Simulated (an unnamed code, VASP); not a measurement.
# Cross-check of HgS (Cinnabar) between VASP and the unnamed code

Wanted: the spread between two codes on one cell, functional and k mesh. The cell is taken from a series of runs on this material, whose earlier steps may have relaxed, scaled, displaced or heated it; both programs get it as it stands.

Calculated with the unnamed code; plane waves, with VASP 6.6.1 beside it; PBEsol.

**1. Starting point**

The structure is trigonal, space group P3_221 (No. 154). The conventional cell has a = 4.140 Å, b = 4.140 Å, c = 9.409 Å, α = 90.00°, β = 90.00°, γ = 120.00°. Nearest to Hg lie 4 S at 2.39 to 3.05 Å. S has 4 Hg at 2.39 to 3.05 Å nearest. Farther neighbours and most contacts between anions are not listed.

As a file:

```xyz
6
Lattice="4.1402 0.0000 0.0000 -2.0701 3.5855 0.0000 0.0000 0.0000 9.4093" Properties=species:S:1:pos:R:3 pbc="T T T"
Hg    0.5991    1.0376    0.0000
Hg   -1.4711    2.5479    3.1364
Hg    2.9421    0.0000    6.2729
S     1.0360    1.7944    4.7047
S    -1.0341    1.7911    7.8411
S     2.0682    0.0000    1.5682
```

**2. VASP: single point, PBEsol**

A single point takes one fixed geometry, so differences don't come from the geometry; what else differs is listed under the comparison.

Lines of VASP's logs that name or quote its potential files are left out.

The input, INCAR:

```
SYSTEM = HgS
ALGO     = Normal         ! electronic algorithm
EDIFF    = 1E-7           ! SCF threshold, eV
ENCUT    = 520            ! plane-wave cutoff, eV
GGA      = PS             ! functional
ISIF     = 2              ! what is computed and relaxed
ISMEAR   = 0              ! smearing method
LASPH    = .True.         ! aspherical terms in the spheres
LCHARG   = .False.        ! write CHGCAR
LREAL    = .False.        ! projectors in reciprocal space
LWAVE    = .False.        ! write WAVECAR
NBANDS   = 36             ! bands
NELM     = 80             ! most SCF steps
PREC     = Accurate       ! precision mode
SIGMA    = 0.01           ! smearing width, eV
```

The input, POSCAR:

```
HgS
1.0
    4.1402129690      0.0000000000      0.0000000000
   -2.0701064845      3.5855296082      0.0000000000
    0.0000000000      0.0000000000      9.4093059773
Hg S
3 3
Direct
    0.2893835006      0.2893835006      0.0000000000
    0.0000000000      0.7106164994      0.3333333333
    0.7106164994      0.0000000000      0.6666666667
    0.5004656409      0.5004656409      0.5000000000
    0.0000000000      0.4995343591      0.8333333333
    0.4995343591      0.0000000000      0.1666666667
```

The input, KPOINTS:

```
k-points
0
Gamma
  6 6 3
  0 0 0
```

Potentials, in the order of the species: Hg and S (PBE family, release 64).

Launch:

```sh
> mpirun -np 1 vasp_std > vasp.out
```

Numbers of over 12 decimals in the logs are rounded to 6 here.

Log:

```text
[banner, memory and clock lines left out]
POSCAR found type information on POSCAR HgS
 POSCAR found :  2 types and       6 ions
|                                                                             |
|                                                                             |
|     You enforced a specific xc type in the INCAR file but a different       |
|     [... a line on the potential file left out ...]
|     I HOPE YOU KNOW WHAT YOU ARE DOING!                                     |
|                                                                             |

 LDA part: xc-table for (Slater+PW92), standard interpolation
 POSCAR, INCAR and KPOINTS ok, starting setup
 FFT: planning ... GRIDC
 FFT: planning ... GRID_SOFT
 FFT: planning ... GRID
 WAVECAR not read
 entering main loop
N       E                     dE             d eps       ncg     rms          rms(c)
DAV:   1     0.397164620117E+03    0.39716E+03   -0.25662E+04  1224   0.138E+03
DAV:   2     0.831629241391E+01   -0.38885E+03   -0.37412E+03  1288   0.339E+02
DAV:   3    -0.169865699969E+02   -0.25303E+02   -0.24996E+02  1484   0.840E+01
DAV:   4    -0.173116888336E+02   -0.32512E+00   -0.32459E+00  1352   0.936E+00
DAV:   5    -0.173163255761E+02   -0.46367E-02   -0.46363E-02  1408   0.118E+00    0.172E+01
DAV:   6    -0.157889169966E+02    0.15274E+01   -0.35758E+00  1560   0.181E+01    0.133E+01
DAV:   7    -0.157887783974E+02    0.13860E-03   -0.12173E+00  1340   0.504E+00    0.482E+00
DAV:   8    -0.157677330352E+02    0.21045E-01   -0.15782E-01  1396   0.328E+00    0.678E-01
DAV:   9    -0.157660523288E+02    0.16807E-02   -0.18098E-02  1320   0.124E+00    0.180E-01
DAV:  10    -0.157660959303E+02   -0.43602E-04   -0.84400E-04  1316   0.165E-01    0.134E-01
DAV:  11    -0.157660854536E+02    0.10477E-04   -0.25093E-04  1328   0.118E-01    0.404E-02
DAV:  12    -0.157660958762E+02   -0.10423E-04   -0.47545E-05  1300   0.430E-02    0.284E-02
DAV:  13    -0.157660957421E+02    0.13408E-06   -0.56297E-07  1428   0.450E-03    0.214E-02
DAV:  14    -0.157660944117E+02    0.13304E-05   -0.47095E-06  1436   0.177E-02    0.367E-03
DAV:  15    -0.157660944675E+02   -0.55735E-07   -0.11741E-06  1296   0.526E-03    0.166E-03
DAV:  16    -0.157660944114E+02    0.56019E-07   -0.22944E-08   620   0.103E-03
   1 F= -.15766094E+02 E0= -.15766094E+02  d E =-.490587E-30
```

Parts of OUTCAR (step 2):

```text
 ion  position               nearest neighbor table
   1  0.289  0.289  0.000-   6 2.39   5 2.39   6 3.05   5 3.05   5 3.27   6 3.27   2 3.76   3 3.76

   2  0.000  0.711  0.333-   6 2.39   4 2.39   6 3.05   4 3.05   6 3.27   4 3.27   1 3.76   3 3.76

   3  0.711  0.000  0.667-   5 2.39   4 2.39   5 3.05   4 3.05   5 3.27   4 3.27   1 3.76   2 3.76

   4  0.500  0.500  0.500-   3 2.39   2 2.39   3 3.05   2 3.05   2 3.27   3 3.27
   5  0.000  0.500  0.833-   3 2.39   1 2.39   3 3.05   1 3.05   3 3.27   1 3.27
   6  0.500  0.000  0.167-   2 2.39   1 2.39   2 3.05   1 3.05   2 3.27   1 3.27

----------------------------------------------------------------------------------------

  volume of cell :     139.6798

  direct lattice vectors                    reciprocal lattice vectors
     4.140212969  0.000000000  0.000000000     0.241533469  0.139449413  0.000000000
    -2.070106485  3.585529608  0.000000000     0.000000000  0.278898826  0.000000000
     0.000000000  0.000000000  9.409305977     0.000000000  0.000000000  0.106277764

 Following reciprocal coordinates:
            Coordinates               Weight
  0.000000  0.000000  0.000000      1.000000
  0.166667  0.000000  0.000000      6.000000
  0.333333  0.000000  0.000000      6.000000
  0.500000  0.000000  0.000000      3.000000
  0.166667  0.166667  0.000000      6.000000
  0.333333  0.166667  0.000000     12.000000
  0.333333  0.333333  0.000000      2.000000
  0.000000  0.000000  0.333333      2.000000
  0.166667  0.000000  0.333333      6.000000
  0.000000  0.166667  0.333333      6.000000
  0.333333  0.000000  0.333333      6.000000
[...]
6      -4.4250      2.00000
      7      -4.3270      2.00000
      8      -4.1822      2.00000
      9      -4.1559      2.00000
     10      -3.9488      2.00000
     11      -3.8938      2.00000
     12      -3.7823      2.00000
     13      -3.7156      2.00000
     14      -3.5937      2.00000
     15      -3.5497      2.00000
     16      -3.5242      2.00000
     17      -3.4562      2.00000
     18      -3.3337      2.00000
     19      -2.0460      2.00000
     20      -1.6621      2.00000
     21      -1.5156      2.00000
     22      -0.4675      2.00000
     23       0.4774      2.00000
     24       0.5727      2.00000
     25       1.2379      2.00000
     26       1.5649      2.00000
     27       1.8913      2.00000
     28       4.4051      0.00000
     29       4.7050      0.00000
     30       5.8719      0.00000
     31       6.0946      0.00000
     32       7.6827      0.00000
     33       8.3907      0.00000
     34       8.5223      0.00000
     35       9.2312      0.00000
     36       9.4609      0.00000

 k-point    13 :       0.5000    0.0000    0.3333
  band No.  band energies     occupation
      1     -10.3486      2.00000
      2     -10.1278      2.00000
      3      -9.7263      2.00000
      4      -5.2851      2.00000
      5      -4.6008      2.00000
      6      -4.5098      2.00000
      7      -4.3458      2.00000
      8      -4.1537      2.00000
      9      -4.0983      2.00000
     10      -3.8958      2.00000
     11      -3.8368      2.00000
     12      -3.7183      2.00000
     13      -3.6340      2.00000
     14      -3.5392      2.00000
     15      -3.5070      2.00000
     16      -3.4783      2.00000
     17      -3.4552      2.00000
     18      -3.2371      2.00000
     19      -2.3324      2.00000
     20      -1.9332      2.00000
     21      -1.2496      2.00000
     22      -0.8037      2.00000
     23       0.2398      2.00000
     24       0.4642      2.00000
     25       0.6129      2.00000
     26       1.4678      2.00000
     27       1.7169      2.00000
     28       4.3354      0.00000
     29       4.6016      0.00000
     30       5.5076      0.00000
     31       6.1221      0.00000
     32       7.4451      0.00000
     33       7.9995      0.00000
     34       9.0079      0.00000
     35       9.5250      0.00000
     36       9.7903      0.00000

 k-point    14 :       0.1667    0.1667    0.3333
  band No.  band energies     occupation
      1     -10.5642      2.00000
      2     -10.2973      2.00000
      3      -9.6898      2.00000
      4      -5.3380      2.00000
      5      -4.5924      2.00000
      6      -4.3934      2.00000
      7      -4.3234      2.00000
      8      -4.2304      2.00000
      9      -4.1134      2.00000
     10      -4.0174      2.00000
     11      -3.8987      2.00000
     12      -3.8016      2.00000
     13      -3.7048      2.00000
     14      -3.6710      2.00000
     15      -3.6088      2.00000
     16      -3.5278      2.00000
     17      -3.4705      2.00000
     18      -3.3983      2.00000
     19      -1.8362      2.00000
     20      -1.6317      2.00000
     21      -1.4281      2.00000
     22      -0.0680      2.00000
     23       0.2431      2.00000
     24       0.8091      2.00000
     25       1.2383      2.00000
     26       1.4580      2.00000
     27       1.9008      2.00000
     28       4.8841      0.00000
     29       5.1233      0.00000
     30       5.7814      0.00000
     31       6.8495      0.00000
     32       7.3046      0.00000
     33       7.6327      0.00000
     34       8.2658      0.00000
     35       9.1060      0.00000
     36       9.6013      0.00000

 k-point    15 :       0.3333    0.1667    0.3333
  band No.  band energies     occupation
      1     -10.3317      2.00000
      2     -10.1488      2.00000
      3      -9.7284      2.00000
      4      -5.2824      2.00000
      5      -4.5703      2.00000
      6      -4.4134      2.00000
      7      -4.3173      2.00000
      8      -4.1592      2.00000
      9      -4.0819      2.00000
     10      -3.9624      2.00000
     11      -3.8179      2.00000
     12      -3.7551      2.00000
     13      -3.6430      2.00000
     14      -3.5966      2.00000
     15      -3.5461      2.00000
     16      -3.4888      2.00000
     17      -3.4444      2.00000
     18      -3.3027      2.00000
     19      -2.1556      2.00000
     20      -1.7692      2.00000
     21      -1.4200      2.00000
     22      -0.5096      2.00000
     23      -0.1237      2.00000
     24       0.2452      2.00000
     25       0.5418      2.00000
     26       1.2490      2.00000
     27       1.7473      2.00000
     28       4.5985      0.00000
     29       5.1669      0.00000
     30       5.8877      0.00000
     31       6.3569      0.00000
     32       7.4519      0.00000
     33       7.8433      0.00000
     34       8.4828      0.00000
     35       9.2655      0.00000
     36       9.8298      0.00000

------------------------ aborting loop because EDIFF is reached ----------------------------------------

  FORCE on cell =-STRESS in cart. coord.  units (eV):
  Direction    XX          YY          ZZ          XY          YZ          ZX
  --------------------------------------------------------------------------------------
  augment    55.55994    55.55994    55.07433     0.00000     0.00001    -0.00001
  -------------------------------------------------------------------------------------
  Total        0.3934356      0.3934356      0.5300248     -0.0000000      0.0000000      0.0000000
  in kB        4.5128469      4.5128469      6.0795747     -0.0000000      0.0000000      0.0000000
  external PRESSURE =       5.0350895 kB  Pullay stress =       0.0000000 kB

 VOLUME and BASIS-vectors are now :
 -----------------------------------------------------------------------------
  energy-cutoff  :      520.00
  volume of cell :      139.68
      direct lattice vectors                 reciprocal lattice vectors
     4.140212969  0.000000000  0.000000000     0.241533469  0.139449413  0.000000000
    -2.070106485  3.585529608  0.000000000     0.000000000  0.278898826  0.000000000
     0.000000000  0.000000000  9.409305977     0.000000000  0.000000000  0.106277764

 POSITION                                       TOTAL-FORCE (eV/Angst)
 -----------------------------------------------------------------------------------
      0.59905      1.03759      0.00000         0.006361      0.011017     -0.000000
     -1.47105      2.54794      3.13644         0.006361     -0.011017      0.000000
      2.94210      0.00000      6.27287        -0.012722     -0.000000     -0.000000
      1.03602      1.79443      4.70465        -0.041978     -0.072708     -0.000000
     -1.03409      1.79110      7.84109        -0.041978      0.072708     -0.000000
      2.06818      0.00000      1.56822         0.083956      0.000000      0.000000
 -----------------------------------------------------------------------------------
    total drift:                                0.000001      0.000001     -0.000000

  FREE ENERGIE OF THE ION-ELECTRON SYSTEM (eV)
  ---------------------------------------------------
  free  energy   TOTEN  =       -15.7660944114 eV

  energy  without entropy=      -15.7660944114  energy(sigma->0) =      -15.76609441

[... 2 further parts left out ...]
```

The run ends at a pressure of 0.50 GPa, with forces up to 0.084 eV/Å.

(Part 1 of 2 ends here.)

[Lines on the potential files, build, host, timing and source positions are cut from VASP's logs without a mark.]

[Logs are printed without paths, hosts, clocks, repeated set-up lines and the standing remarks that a program may print on its own settings, such as how far it seeks lower states.]

[Hosts, paths, dates, database ids (printed as entryN), source tags and the programs' standing remarks are cut or masked in the printed files.]

[VASP runs that did not converge can be left out without a line of their own.]
